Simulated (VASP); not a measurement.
# LiY3 (Pm-3m) in VASP: single point with PBEsol

Aim: the single point of LiY3 with PBEsol.

Program: VASP 6.6.1. These are calculated values, not measurements. Logs are shortened: lines on timing, memory, paths and dates and some standing lists are left out, and cuts for length are marked.

## 1. The cell of the first run

It takes space group Pm-3m (No. 221, cubic). The conventional cell has a = 4.920 Å, b = 4.920 Å, c = 4.920 Å, α = 90.00°, β = 90.00°, γ = 90.00°. Within 4.6 Å of Li (site symmetry m-3m) lie 12 Y at 3.48 Å. Y (site symmetry 4/mmm) has 4 Li at 3.48 Å and 8 Y at 3.48 Å within 4.6 Å.

## 2. Single point, PBEsol

The input, INCAR:

```
PREC = Accurate ; ENCUT = 520
EDIFF = 1E-6 ; ISMEAR = 1
SIGMA = 0.1 ; LREAL = F
LASPH = T ; NELM = 100
ALGO = Normal ; ISIF = 2
LWAVE = F ; LCHARG = F
GGA = PS ; NBANDS = 26
```

The input, KPOINTS:

```
regular mesh
0
Gamma
  5 5 5
```

The input, POSCAR:

```
LiY3
1.0
    4.9197070000      0.0000000000      0.0000000000
    0.0000000000      4.9197070000      0.0000000000
    0.0000000000      0.0000000000      4.9197070000
Li Y
1 3
Direct
    0.0000000000      0.0000000000      0.0000000000
    0.5000000000      0.5000000000      0.0000000000
    0.5000000000      0.0000000000      0.5000000000
    0.0000000000      0.5000000000      0.5000000000
```

Potentials or basis: VASP PAW PBE potentials, release 64 (Li_sv, Y_sv).

On the command line:

```
> cat potpaw_PBE.64/Li_sv/POTCAR potpaw_PBE.64/Y_sv/POTCAR > POTCAR
> mpirun -np 1 vasp_std > vasp.out
```

OUTCAR:

```text
PREC = Accurate
   ENCUT = 520
   EDIFF = 1E-6
   ISMEAR = 1
   LREAL = F
   LASPH = T
   NELM = 100
   ISIF = 2
   GGA = PS

 ion  position               nearest neighbor table
   1  0.000  0.000  0.000-   2 3.48   3 3.48   4 3.48   3 3.48   4 3.48   2 3.48   4 3.48   4 3.48
                             2 3.48   3 3.48   3 3.48   2 3.48
   2  0.500  0.500  0.000-   1 3.48   3 3.48   4 3.48   3 3.48   4 3.48   1 3.48   3 3.48   3 3.48
                             1 3.48   4 3.48   4 3.48   1 3.48
   3  0.500  0.000  0.500-   1 3.48   2 3.48   4 3.48   1 3.48   2 3.48   2 3.48   4 3.48   2 3.48
                             1 3.48   4 3.48   1 3.48   4 3.48
   4  0.000  0.500  0.500-   1 3.48   2 3.48   3 3.48   1 3.48   2 3.48   1 3.48   3 3.48   1 3.48
                             2 3.48   3 3.48   2 3.48   3 3.48

  LATTYP: Found a simple cubic cell.
 ALAT       =     4.9197070000

  Lattice vectors:

 A1 = (   4.9197070000,   0.0000000000,   0.0000000000)
 A2 = (   0.0000000000,   4.9197070000,   0.0000000000)
 A3 = (   0.0000000000,   0.0000000000,   4.9197070000)

Analysis of symmetry for initial positions (statically):
=====================================================================
 Subroutine PRICEL returns:
 Original cell was already a primitive cell.

 Routine SETGRP: Setting up the symmetry group for a
 simple cubic supercell.

 Subroutine GETGRP returns: Found 48 space group operations
 (whereof 48 operations were pure point group operations)
 out of a pool of 48 trial point group operations.

The static configuration has the point symmetry O_h .

Analysis of symmetry for dynamics (positions and initial velocities):
=====================================================================
 Subroutine PRICEL returns:
 Original cell was already a primitive cell.

 Routine SETGRP: Setting up the symmetry group for a
 simple cubic supercell.

 Subroutine GETGRP returns: Found 48 space group operations
 (whereof 48 operations were pure point group operations)
 out of a pool of 48 trial point group operations.

The dynamic configuration has the point symmetry O_h .

 Subroutine INISYM returns: Found 48 space group operations
 (whereof 48 operations are pure point group operations),
 and found     1 'primitive' translations

----------------------------------------------------------------------------------------

                                     Primitive cell

  volume of cell :     119.0742

  direct lattice vectors                    reciprocal lattice vectors
     4.919707000  0.000000000  0.000000000     0.203264137  0.000000000  0.000000000
     0.000000000  4.919707000  0.000000000     0.000000000  0.203264137  0.000000000
     0.000000000  0.000000000  4.919707000     0.000000000  0.000000000  0.203264137

  length of vectors
     4.919707000  4.919707000  4.919707000     0.203264137  0.203264137  0.203264137

  position of ions in fractional coordinates (direct lattice)
     0.000000000  0.000000000  0.000000000
     0.500000000  0.500000000  0.000000000
     0.500000000  0.000000000  0.500000000
     0.000000000  0.500000000  0.500000000

  ion indices of the primitive-cell ions
   primitive index   ion index
                 1           1
                 2           2
                 3           3
                 4           4

----------------------------------------------------------------------------------------

 KPOINTS: regular mesh

Automatic generation of k-mesh.
 Grid dimensions read from file:
 generate k-points for:    5    5    5

 Generating k-lattice:

  Cartesian coordinates                     Fractional coordinates (reciprocal lattice)
     0.040652827  0.000000000  0.000000000     0.200000000  0.000000000  0.000000000
     0.000000000  0.040652827  0.000000000     0.000000000  0.200000000  0.000000000
     0.000000000  0.000000000  0.040652827     0.000000000  0.000000000  0.200000000

  Length of vectors
     0.040652827  0.040652827  0.040652827

  Shift w.r.t. Gamma in fractional coordinates (k-lattice)
     0.000000000  0.000000000  0.000000000

 Subroutine IBZKPT returns following result:
 ===========================================

 Found     10 irreducible k-points:

 Following reciprocal coordinates:
            Coordinates               Weight
  0.000000  0.000000  0.000000      1.000000
  0.200000  0.000000  0.000000      6.000000
  0.400000  0.000000  0.000000      6.000000
  0.200000  0.200000  0.000000     12.000000
  0.400000  0.200000  0.000000     24.000000
  0.400000  0.400000  0.000000     12.000000
  0.200000  0.200000  0.200000      8.000000
  0.400000  0.200000  0.200000     24.000000
  0.400000  0.400000  0.200000     24.000000
  0.400000  0.400000  0.400000      8.000000
   k-points           NKPTS =     10   k-points in BZ     NKDIM =     10   number of bands    NBANDS=     26
   number of dos      NEDOS =    301   number of ions     NIONS =      4
   total plane-waves  NPLWV =  64000
   dimension x,y,z NGX =    40 NGY =   40 NGZ =   40
   dimension x,y,z NGXF=    80 NGYF=   80 NGZF=   80
   ions per type =               1   3
   NGX,Y,Z   is equivalent  to a cutoff of  13.52, 13.52, 13.52 a.u.
   NGXF,Y,Z  is equivalent  to a cutoff of  27.03, 27.03, 27.03 a.u.
 SYSTEM =  unknown system
   PREC   = accura    normal or accurate (medium, high low for compatibility)
   ISTART =      0    job   : 0-new  1-cont  2-samecut
   ICHARG =      2    charge: 1-file 2-atom 10-const
   ISPIN  =      1    spin polarized calculation?
   LNONCOLLINEAR =      F non collinear calculations
   LSORBIT =      F    spin-orbit coupling
   LASPH  =      T    aspherical Exc in radial PAW
   ENCUT  =  520.0 eV  38.22 Ry    6.18 a.u.   9.15  9.15  9.15*2*pi/ulx,y,z
   NELM   =    100;   NELMIN=  2; NELMDL= -5     # of ELM steps
   EDIFF  = 0.1E-05   stopping-criterion for ELM
   LREAL  =      F    real-space projection
   EDIFFG = 0.1E-04   stopping-criterion for IOM
   NSW    =      0    number of steps for IOM
   IBRION =     -1    ionic relax: 0-MD 1-quasi-New 2-CG
   NFREE  =      0    steps in history (QN), initial steepest desc. (CG)
   ISIF   =      2    stress and relaxation
   ISYM   =      2    0-nonsym 1-usesym 2-fastsym
   POTIM  = 0.5000    time-step for ionic-motion
   TEBEG  =    0.0;   TEEND  =   0.0 temperature during run
   PSTRESS=    0.0 pullay stress
   NELECT =      36.0000    total number of electrons
   NUPDOWN=      -1.0000    fix difference up-down
   EMIN   =  10.00;   EMAX   =-10.00  energy-range for DOS
   EFERMI =   0.00;   METHOD = LEGACY
   ISMEAR =     1;   SIGMA  =   0.10  broadening in eV -4-tet -1-fermi 0-gaus
   EFERMI_NEDOS =   21; number of points for ismear=-14 and -15
   IALGO  =     38    algorithm
   IMIX   =      4    mixing-type and parameters
     AMIX     =   0.40;   BMIX     =  1.00
     AMIX_MAG =   1.60;   BMIX_MAG =  1.00
  volume/ion in A,a.u.               =      29.77       200.89
  Fermi-wavevector in a.u.,A,eV,Ry     =   1.098761  2.076357 16.425973  1.207275
  Thomas-Fermi vector in A             =   2.235144
   LORBIT       =      0    0 simple, 1 ext, 2 COOP (PROOUT), +10 PAW based schemes
   GGA     = PS    functional components
   LHFCALC =     F    Hartree Fock is set to
   AEXX    =    0.0000 exact exchange contribution
   IVDW    =     0    specifies the selected vdW correction
   LEPSILON=     F    determine dielectric tensor
   LRPA    =     F    only Hartree local field effects (RPA)
 non-spin polarized calculation
 Methfessel and Paxton  Order N= 1 SIGMA  =   0.10
  energy-cutoff  :      520.00
  volume of cell :      119.07
 maximum number of plane-waves:      3225
 NGX is ok and might be reduce to    40
   NGX = 19   NGY = 19   NGZ = 19

 number of electron      36.0000000 magnetization

 Free energy of the ion-electron system (eV)
  ---------------------------------------------------
  ext. energy  EPLUGINS =         0.00000000
  ---------------------------------------------------
  free energy    TOTEN  =       -21.60171523 eV

  energy without entropy =      -21.60284505  energy(sigma->0) =      -21.60209183

 E-fermi :   2.4757     XC(G=0):  -9.0986

 val. band max:        2.4557792605   @ k =   0.4000   0.0000   0.0000
 cond. band min:       2.5041381185   @ k =   0.4000   0.4000   0.2000
 fundamental gap:      0.0483588580
 Fermi energy:         2.4756693566

 k-point     1 :       0.0000    0.0000    0.0000
  band No.  band energies     occupation
      1     -42.4397      2.00000
      2     -40.2611      2.00000
      3     -40.1673      2.00000
      4     -40.1673      2.00000
      5     -20.4818      2.00000
      6     -20.4818      2.00000
[... 18 lines left out ...]
     25       5.5101      0.00000
     26       5.5101      0.00000

 k-point     2 :       0.2000    0.0000    0.0000
  band No.  band energies     occupation
      1     -42.4397      2.00000
      2     -40.2533      2.00000
      3     -40.1752      2.00000
      4     -40.1672      2.00000
      5     -20.4557      2.00000
      6     -20.4557      2.00000
[... 18 lines left out ...]
     25       5.8242      0.00000
     26       5.8248      0.00000

 k-point     3 :       0.4000    0.0000    0.0000
  band No.  band energies     occupation
      1     -42.4397      2.00000
      2     -40.2350      2.00000
      3     -40.1934      2.00000
      4     -40.1671      2.00000
      5     -20.4015      2.00000
      6     -20.4015      2.00000
[... 166 lines left out ...]
 k-point     9 :       0.4000    0.4000    0.2000
  band No.  band energies     occupation
      1     -42.4397      2.00000
      2     -40.2110      2.00000
      3     -40.1953      2.00000
      4     -40.1886      2.00000
      5     -20.5369      2.00000
      6     -20.4135      2.00000
[... 18 lines left out ...]
     25       5.1413      0.00000
     26       5.3510      0.00000

 k-point    10 :       0.4000    0.4000    0.4000
  band No.  band energies     occupation
      1     -42.4396      2.00000
      2     -40.2041      2.00000
      3     -40.1951      2.00000
      4     -40.1951      2.00000
      5     -20.6207      2.00000
      6     -20.4159      2.00000
[... 18 lines left out ...]
     25       5.3327      0.00000
     26       5.3362      0.00000

------------------------ aborting loop because EDIFF is reached ----------------------------------------

  FORCE on cell =-STRESS in cart. coord.  units (eV):
  Direction    XX          YY          ZZ          XY          YZ          ZX
  --------------------------------------------------------------------------------------
  -------------------------------------------------------------------------------------
  Total       -1.1850407     -1.1850407     -1.1850407     -0.0000000     -0.0000000      0.0000000
  in kB      -15.9450587    -15.9450587    -15.9450587     -0.0000000     -0.0000000      0.0000000
  external PRESSURE =     -15.9450587 kB  Pullay stress =       0.0000000 kB

 VOLUME and BASIS-vectors are now :
 -----------------------------------------------------------------------------
  energy-cutoff  :      520.00
  volume of cell :      119.07
      direct lattice vectors                 reciprocal lattice vectors
     4.919707000  0.000000000  0.000000000     0.203264137  0.000000000  0.000000000
     0.000000000  4.919707000  0.000000000     0.000000000  0.203264137  0.000000000
     0.000000000  0.000000000  4.919707000     0.000000000  0.000000000  0.203264137

 POSITION                                       TOTAL-FORCE (eV/Angst)
 -----------------------------------------------------------------------------------
      0.00000      0.00000      0.00000         0.000000      0.000000      0.000000
      2.45985      2.45985      0.00000         0.000000      0.000000      0.000000
      2.45985      0.00000      2.45985         0.000000      0.000000      0.000000
      0.00000      2.45985      2.45985         0.000000      0.000000      0.000000
 -----------------------------------------------------------------------------------
    total drift:                               -0.000000     -0.000000     -0.000000

  FREE ENERGIE OF THE ION-ELECTRON SYSTEM (eV)
  ---------------------------------------------------
  free  energy   TOTEN  =       -21.6017152269 eV

  energy  without entropy=      -21.6028450467  energy(sigma->0) =      -21.60209183
```

Wall time 29 s (1 thread of Intel Xeon Platinum 8488C (Sapphire Rapids), shared host); peak memory 0.25 GiB.

What came out:

- Free energy: -21.6017 eV
- Band gap on the k mesh: zero (band 18 reaches 2.77 eV, above the bottom of band 19 at 2.10 eV)

Caveat: the cutoff is under 1.25 times the usual one of these potentials, so pressure, stress and relaxed cells hold a basis-set (Pulay) error; the PAW data sets were made with another functional, which shifts forces and pressure a little.
